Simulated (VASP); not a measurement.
# ZnPt (P4/mmm) in VASP: single point with PBEsol

Aim: the single point of ZnPt with PBEsol.

All numbers are computed with VASP 6.6.1; they aren't measurements. Logs are shortened: lines on timing, memory, paths and dates and some standing lists are left out, and cuts for length are marked.

### 1 The cell of the first run

The structure is tetragonal, space group P4/mmm (No. 123). The conventional cell has a = 2.624 Å, b = 2.624 Å, c = 4.181 Å, α = 90.00°, β = 90.00°, γ = 90.00°. Within 3.5 Å of Zn (site symmetry 4/mmm) lie 4 Zn at 2.62 Å and 8 Pt at 2.80 Å. Within 3.5 Å of Pt (site symmetry 4/mmm) lie 4 Pt at 2.62 Å and 8 Zn at 2.80 Å.

### 2 Single point, PBEsol

INCAR reads:

```
SYSTEM = ZnPt
  ALGO = Normal
  EDIFF = 1E-6
  ENCUT = 500
  GGA = PS
  GGA_COMPAT = .False.
  ISIF = 2
  ISMEAR = 0
  LASPH = .True.
  LCHARG = .False.
  LREAL = .False.
  LWAVE = .False.
  NBANDS = 18
  NELM = 120
  PREC = Accurate
  SIGMA = 0.15
```

KPOINTS reads:

```
k-points
0
Gamma
  18 18 16
  0 0 0
```

POSCAR reads:

```
ZnPt
1.0
    2.6241695767      0.0000000000      0.0000000000
    0.0000000000      2.6241695767      0.0000000000
    0.0000000000      0.0000000000      4.1808958724
Zn Pt
1 1
Direct
    0.5000000000      0.5000000000      0.5000000000
    0.0000000000      0.0000000000      0.0000000000
```

Potentials or basis: VASP PAW PBE potentials, release 64 (Zn, Pt).

On the command line:

```console
cat potpaw_PBE.64/Zn/POTCAR potpaw_PBE.64/Pt/POTCAR > POTCAR
mpirun -np 1 vasp_std > vasp.out
```

OUTCAR:

```text
SYSTEM = ZnPt
   EDIFF = 1E-6
   ENCUT = 500
   GGA = PS
   ISIF = 2
   ISMEAR = 0
   LASPH = .True.
   LREAL = .False.
   NELM = 120
   PREC = Accurate

 ion  position               nearest neighbor table
   1  0.500  0.500  0.500-   2 2.80   2 2.80   2 2.80   2 2.80   2 2.80   2 2.80   2 2.80   2 2.80

   2  0.000  0.000  0.000-   1 2.80   1 2.80   1 2.80   1 2.80   1 2.80   1 2.80   1 2.80   1 2.80

  LATTYP: Found a simple tetragonal cell.
 ALAT       =     2.6241695767
 C/A-ratio  =     1.5932262570

  Lattice vectors:

 A1 = (   2.6241695767,   0.0000000000,   0.0000000000)
 A2 = (   0.0000000000,   2.6241695767,   0.0000000000)
 A3 = (   0.0000000000,   0.0000000000,   4.1808958724)

Analysis of symmetry for initial positions (statically):
=====================================================================
 Subroutine PRICEL returns:
 Original cell was already a primitive cell.

 Routine SETGRP: Setting up the symmetry group for a
 simple tetragonal supercell.

 Subroutine GETGRP returns: Found 16 space group operations
 (whereof 16 operations were pure point group operations)
 out of a pool of 16 trial point group operations.

The static configuration has the point symmetry D_4h.

Analysis of symmetry for dynamics (positions and initial velocities):
=====================================================================
 Subroutine PRICEL returns:
 Original cell was already a primitive cell.

 Routine SETGRP: Setting up the symmetry group for a
 simple tetragonal supercell.

 Subroutine GETGRP returns: Found 16 space group operations
 (whereof 16 operations were pure point group operations)
 out of a pool of 16 trial point group operations.

The dynamic configuration has the point symmetry D_4h.

 Subroutine INISYM returns: Found 16 space group operations
 (whereof 16 operations are pure point group operations),
 and found     1 'primitive' translations

----------------------------------------------------------------------------------------

                                     Primitive cell

  volume of cell :      28.7908

  direct lattice vectors                    reciprocal lattice vectors
     2.624169577  0.000000000  0.000000000     0.381072934  0.000000000  0.000000000
     0.000000000  2.624169577  0.000000000     0.000000000  0.381072934  0.000000000
     0.000000000  0.000000000  4.180895872     0.000000000  0.000000000  0.239183187

  length of vectors
     2.624169577  2.624169577  4.180895872     0.381072934  0.381072934  0.239183187

  position of ions in fractional coordinates (direct lattice)
     0.500000000  0.500000000  0.500000000
     0.000000000  0.000000000  0.000000000

  ion indices of the primitive-cell ions
   primitive index   ion index
                 1           1
                 2           2

----------------------------------------------------------------------------------------

 KPOINTS: k-points

Automatic generation of k-mesh.
 Grid dimensions read from file:
 generate k-points for:   18   18   16

 Generating k-lattice:

  Cartesian coordinates                     Fractional coordinates (reciprocal lattice)
     0.021170719  0.000000000  0.000000000     0.055555556  0.000000000  0.000000000
     0.000000000  0.021170719  0.000000000     0.000000000  0.055555556  0.000000000
     0.000000000  0.000000000  0.014948949     0.000000000  0.000000000  0.062500000

  Length of vectors
     0.021170719  0.021170719  0.014948949

  Shift w.r.t. Gamma in fractional coordinates (k-lattice)
     0.000000000  0.000000000  0.000000000

 Subroutine IBZKPT returns following result:
 ===========================================

 Found    495 irreducible k-points:

 Following reciprocal coordinates:
            Coordinates               Weight
  0.000000  0.000000  0.000000      1.000000
  0.055556  0.000000  0.000000      4.000000
  0.111111  0.000000  0.000000      4.000000
  0.166667  0.000000  0.000000      4.000000
  0.222222  0.000000  0.000000      4.000000
  0.277778  0.000000  0.000000      4.000000
[... 16 lines left out ...]
  0.277778  0.111111  0.000000      8.000000
  0.333333  0.111111  0.000000      8.000000
 [... further k-points ...]
   k-points           NKPTS =    495   k-points in BZ     NKDIM =    495   number of bands    NBANDS=     18
   number of dos      NEDOS =    301   number of ions     NIONS =      2
   total plane-waves  NPLWV =  12000
   dimension x,y,z NGX =    20 NGY =   20 NGZ =   30
   dimension x,y,z NGXF=    40 NGYF=   40 NGZF=   60
   ions per type =               1   1
   NGX,Y,Z   is equivalent  to a cutoff of  12.67, 12.67, 11.93 a.u.
   NGXF,Y,Z  is equivalent  to a cutoff of  25.34, 25.34, 23.86 a.u.
 SYSTEM =  ZnPt
   PREC   = accura    normal or accurate (medium, high low for compatibility)
   ISTART =      0    job   : 0-new  1-cont  2-samecut
   ICHARG =      2    charge: 1-file 2-atom 10-const
   ISPIN  =      1    spin polarized calculation?
   LNONCOLLINEAR =      F non collinear calculations
   LSORBIT =      F    spin-orbit coupling
   LASPH  =      T    aspherical Exc in radial PAW
   ENCUT  =  500.0 eV  36.75 Ry    6.06 a.u.   4.78  4.78  7.62*2*pi/ulx,y,z
   NELM   =    120;   NELMIN=  2; NELMDL= -5     # of ELM steps
   EDIFF  = 0.1E-05   stopping-criterion for ELM
   LREAL  =      F    real-space projection
   EDIFFG = 0.1E-04   stopping-criterion for IOM
   NSW    =      0    number of steps for IOM
   IBRION =     -1    ionic relax: 0-MD 1-quasi-New 2-CG
   NFREE  =      0    steps in history (QN), initial steepest desc. (CG)
   ISIF   =      2    stress and relaxation
   ISYM   =      2    0-nonsym 1-usesym 2-fastsym
   POTIM  = 0.5000    time-step for ionic-motion
   TEBEG  =    0.0;   TEEND  =   0.0 temperature during run
   PSTRESS=    0.0 pullay stress
   NELECT =      22.0000    total number of electrons
   NUPDOWN=      -1.0000    fix difference up-down
   EMIN   =  10.00;   EMAX   =-10.00  energy-range for DOS
   EFERMI =   0.00;   METHOD = LEGACY
   ISMEAR =     0;   SIGMA  =   0.15  broadening in eV -4-tet -1-fermi 0-gaus
   EFERMI_NEDOS =   21; number of points for ismear=-14 and -15
   IALGO  =     38    algorithm
   IMIX   =      4    mixing-type and parameters
     AMIX     =   0.40;   BMIX     =  1.00
     AMIX_MAG =   1.60;   BMIX_MAG =  1.00
  volume/ion in A,a.u.               =      14.40        97.14
  Fermi-wavevector in a.u.,A,eV,Ry     =   1.496688  2.828331 30.478080  2.240076
  Thomas-Fermi vector in A             =   2.608673
   LORBIT       =      0    0 simple, 1 ext, 2 COOP (PROOUT), +10 PAW based schemes
   GGA     = PS    functional components
   LHFCALC =     F    Hartree Fock is set to
   AEXX    =    0.0000 exact exchange contribution
   IVDW    =     0    specifies the selected vdW correction
   LEPSILON=     F    determine dielectric tensor
   LRPA    =     F    only Hartree local field effects (RPA)
 non-spin polarized calculation
 Gauss-broadening in eV      SIGMA  =   0.15
  energy-cutoff  :      500.00
  volume of cell :       28.79
 maximum number of plane-waves:       750
 NGX is ok and might be reduce to    20
   NGX =  9   NGY =  9   NGZ = 15

 number of electron      21.9999988 magnetization

 Free energy of the ion-electron system (eV)
  ---------------------------------------------------
  ext. energy  EPLUGINS =         0.00000000
  ---------------------------------------------------
  free energy    TOTEN  =        -9.22648692 eV

  energy without entropy =       -9.21670171  energy(sigma->0) =       -9.22159432

 E-fermi :   7.2678     XC(G=0): -12.9589

 val. band max:        7.2677294618   @ k =   0.3333   0.0556   0.3125
 cond. band min:       7.2680727616   @ k =   0.5000   0.3333   0.0625
 fundamental gap:      0.0003432998
 Fermi energy:         7.2677884886

 k-point     1 :       0.0000    0.0000    0.0000
  band No.  band energies     occupation
      1      -3.1844      2.00000
      2      -0.6862      2.00000
      3      -0.6539      2.00000
      4       0.3775      2.00000
      5       0.3775      2.00000
      6       0.5999      2.00000
[... 10 lines left out ...]
     17      24.4621      0.00000
     18      25.6034      0.00000

 k-point     2 :       0.0556    0.0000    0.0000
  band No.  band energies     occupation
      1      -3.1034      2.00000
      2      -0.6603      2.00000
      3      -0.6302      2.00000
      4       0.3585      2.00000
      5       0.3814      2.00000
      6       0.5890      2.00000
[... 10 lines left out ...]
     17      24.4838      0.00000
     18      26.1598      0.00000

 k-point     3 :       0.1111    0.0000    0.0000
  band No.  band energies     occupation
      1      -2.8650      2.00000
      2      -0.6211      2.00000
      3      -0.5292      2.00000
      4       0.3044      2.00000
      5       0.3925      2.00000
      6       0.5577      2.00000
[... 10 lines left out ...]
     17      24.4228      0.00000
     18      26.8367      0.00000

 k-point     4 :       0.1667    0.0000    0.0000
  band No.  band energies     occupation
      1      -2.4825      2.00000
      2      -0.5695      2.00000
      3      -0.3727      2.00000
      4       0.2236      2.00000
      5       0.4096      2.00000
      6       0.5102      2.00000
[... 375 lines left out ...]
      4       0.1205      2.00000
      5       0.3315      2.00000
      6       0.4233      2.00000
[... 10 lines left out ...]
     17      23.3373      0.00000
     18      26.0326      0.00000

 k-point    23 :       0.2778    0.1111    0.0000
  band No.  band energies     occupation
      1      -1.1281      2.00000
      2      -0.3080      2.00000
      3      -0.0083      2.00000
      4       0.0168      2.00000
      5       0.3355      2.00000
      6       0.4061      2.00000
[... 10 lines left out ...]
     17      21.8979      0.00000
     18      26.6153      0.00000

 k-point    24 :       0.3333    0.1111    0.0000
  band No.  band energies     occupation
      1      -0.6278      2.00000
      2      -0.1937      2.00000
      3      -0.0771      2.00000
      4       0.0998      2.00000
      5       0.3353      2.00000
      6       0.5208      2.00000
[... 10 lines left out ...]
     17      20.8747      0.00000
     18      26.6874      0.00000

 [... further k-points ...]

------------------------ aborting loop because EDIFF is reached ----------------------------------------

  FORCE on cell =-STRESS in cart. coord.  units (eV):
  Direction    XX          YY          ZZ          XY          YZ          ZX
  --------------------------------------------------------------------------------------
  -------------------------------------------------------------------------------------
  Total        2.1036687      2.1036687     -3.6392388      0.0000000      0.0000000      0.0000000
  in kB      117.0670809    117.0670809   -202.5200337      0.0000000      0.0000000      0.0000000
  external PRESSURE =      10.5380427 kB  Pullay stress =       0.0000000 kB

 VOLUME and BASIS-vectors are now :
 -----------------------------------------------------------------------------
  energy-cutoff  :      500.00
  volume of cell :       28.79
      direct lattice vectors                 reciprocal lattice vectors
     2.624169577  0.000000000  0.000000000     0.381072934  0.000000000  0.000000000
     0.000000000  2.624169577  0.000000000     0.000000000  0.381072934  0.000000000
     0.000000000  0.000000000  4.180895872     0.000000000  0.000000000  0.239183187

 POSITION                                       TOTAL-FORCE (eV/Angst)
 -----------------------------------------------------------------------------------
      1.31208      1.31208      2.09045         0.000000      0.000000      0.000000
      0.00000      0.00000      0.00000         0.000000      0.000000      0.000000
 -----------------------------------------------------------------------------------
    total drift:                               -0.000000      0.000000      0.000000

  FREE ENERGIE OF THE ION-ELECTRON SYSTEM (eV)
  ---------------------------------------------------
  free  energy   TOTEN  =        -9.2264869230 eV

  energy  without entropy=       -9.2167017137  energy(sigma->0) =       -9.22159432
```

Wall time 2.1 min (1 thread of Intel Xeon 8481C, shared host); peak memory 0.35 GiB.

What came out:

* Free energy: -9.2265 eV
* Pressure: 1.1 GPa
* Band gap on the k mesh: zero (bands 11 and 12 overlap by 5.17 eV)

Stress tensor (GPa, compression positive):
```
 11.71   0.00   0.00
  0.00  11.71   0.00
  0.00   0.00 -20.25
```

Caveat: the stress differs along the axes, from -20 to 12 GPa; the PAW data sets were made with another functional, which shifts forces and pressure a little; spin-orbit coupling is left out, which moves the levels of the heavy elements.
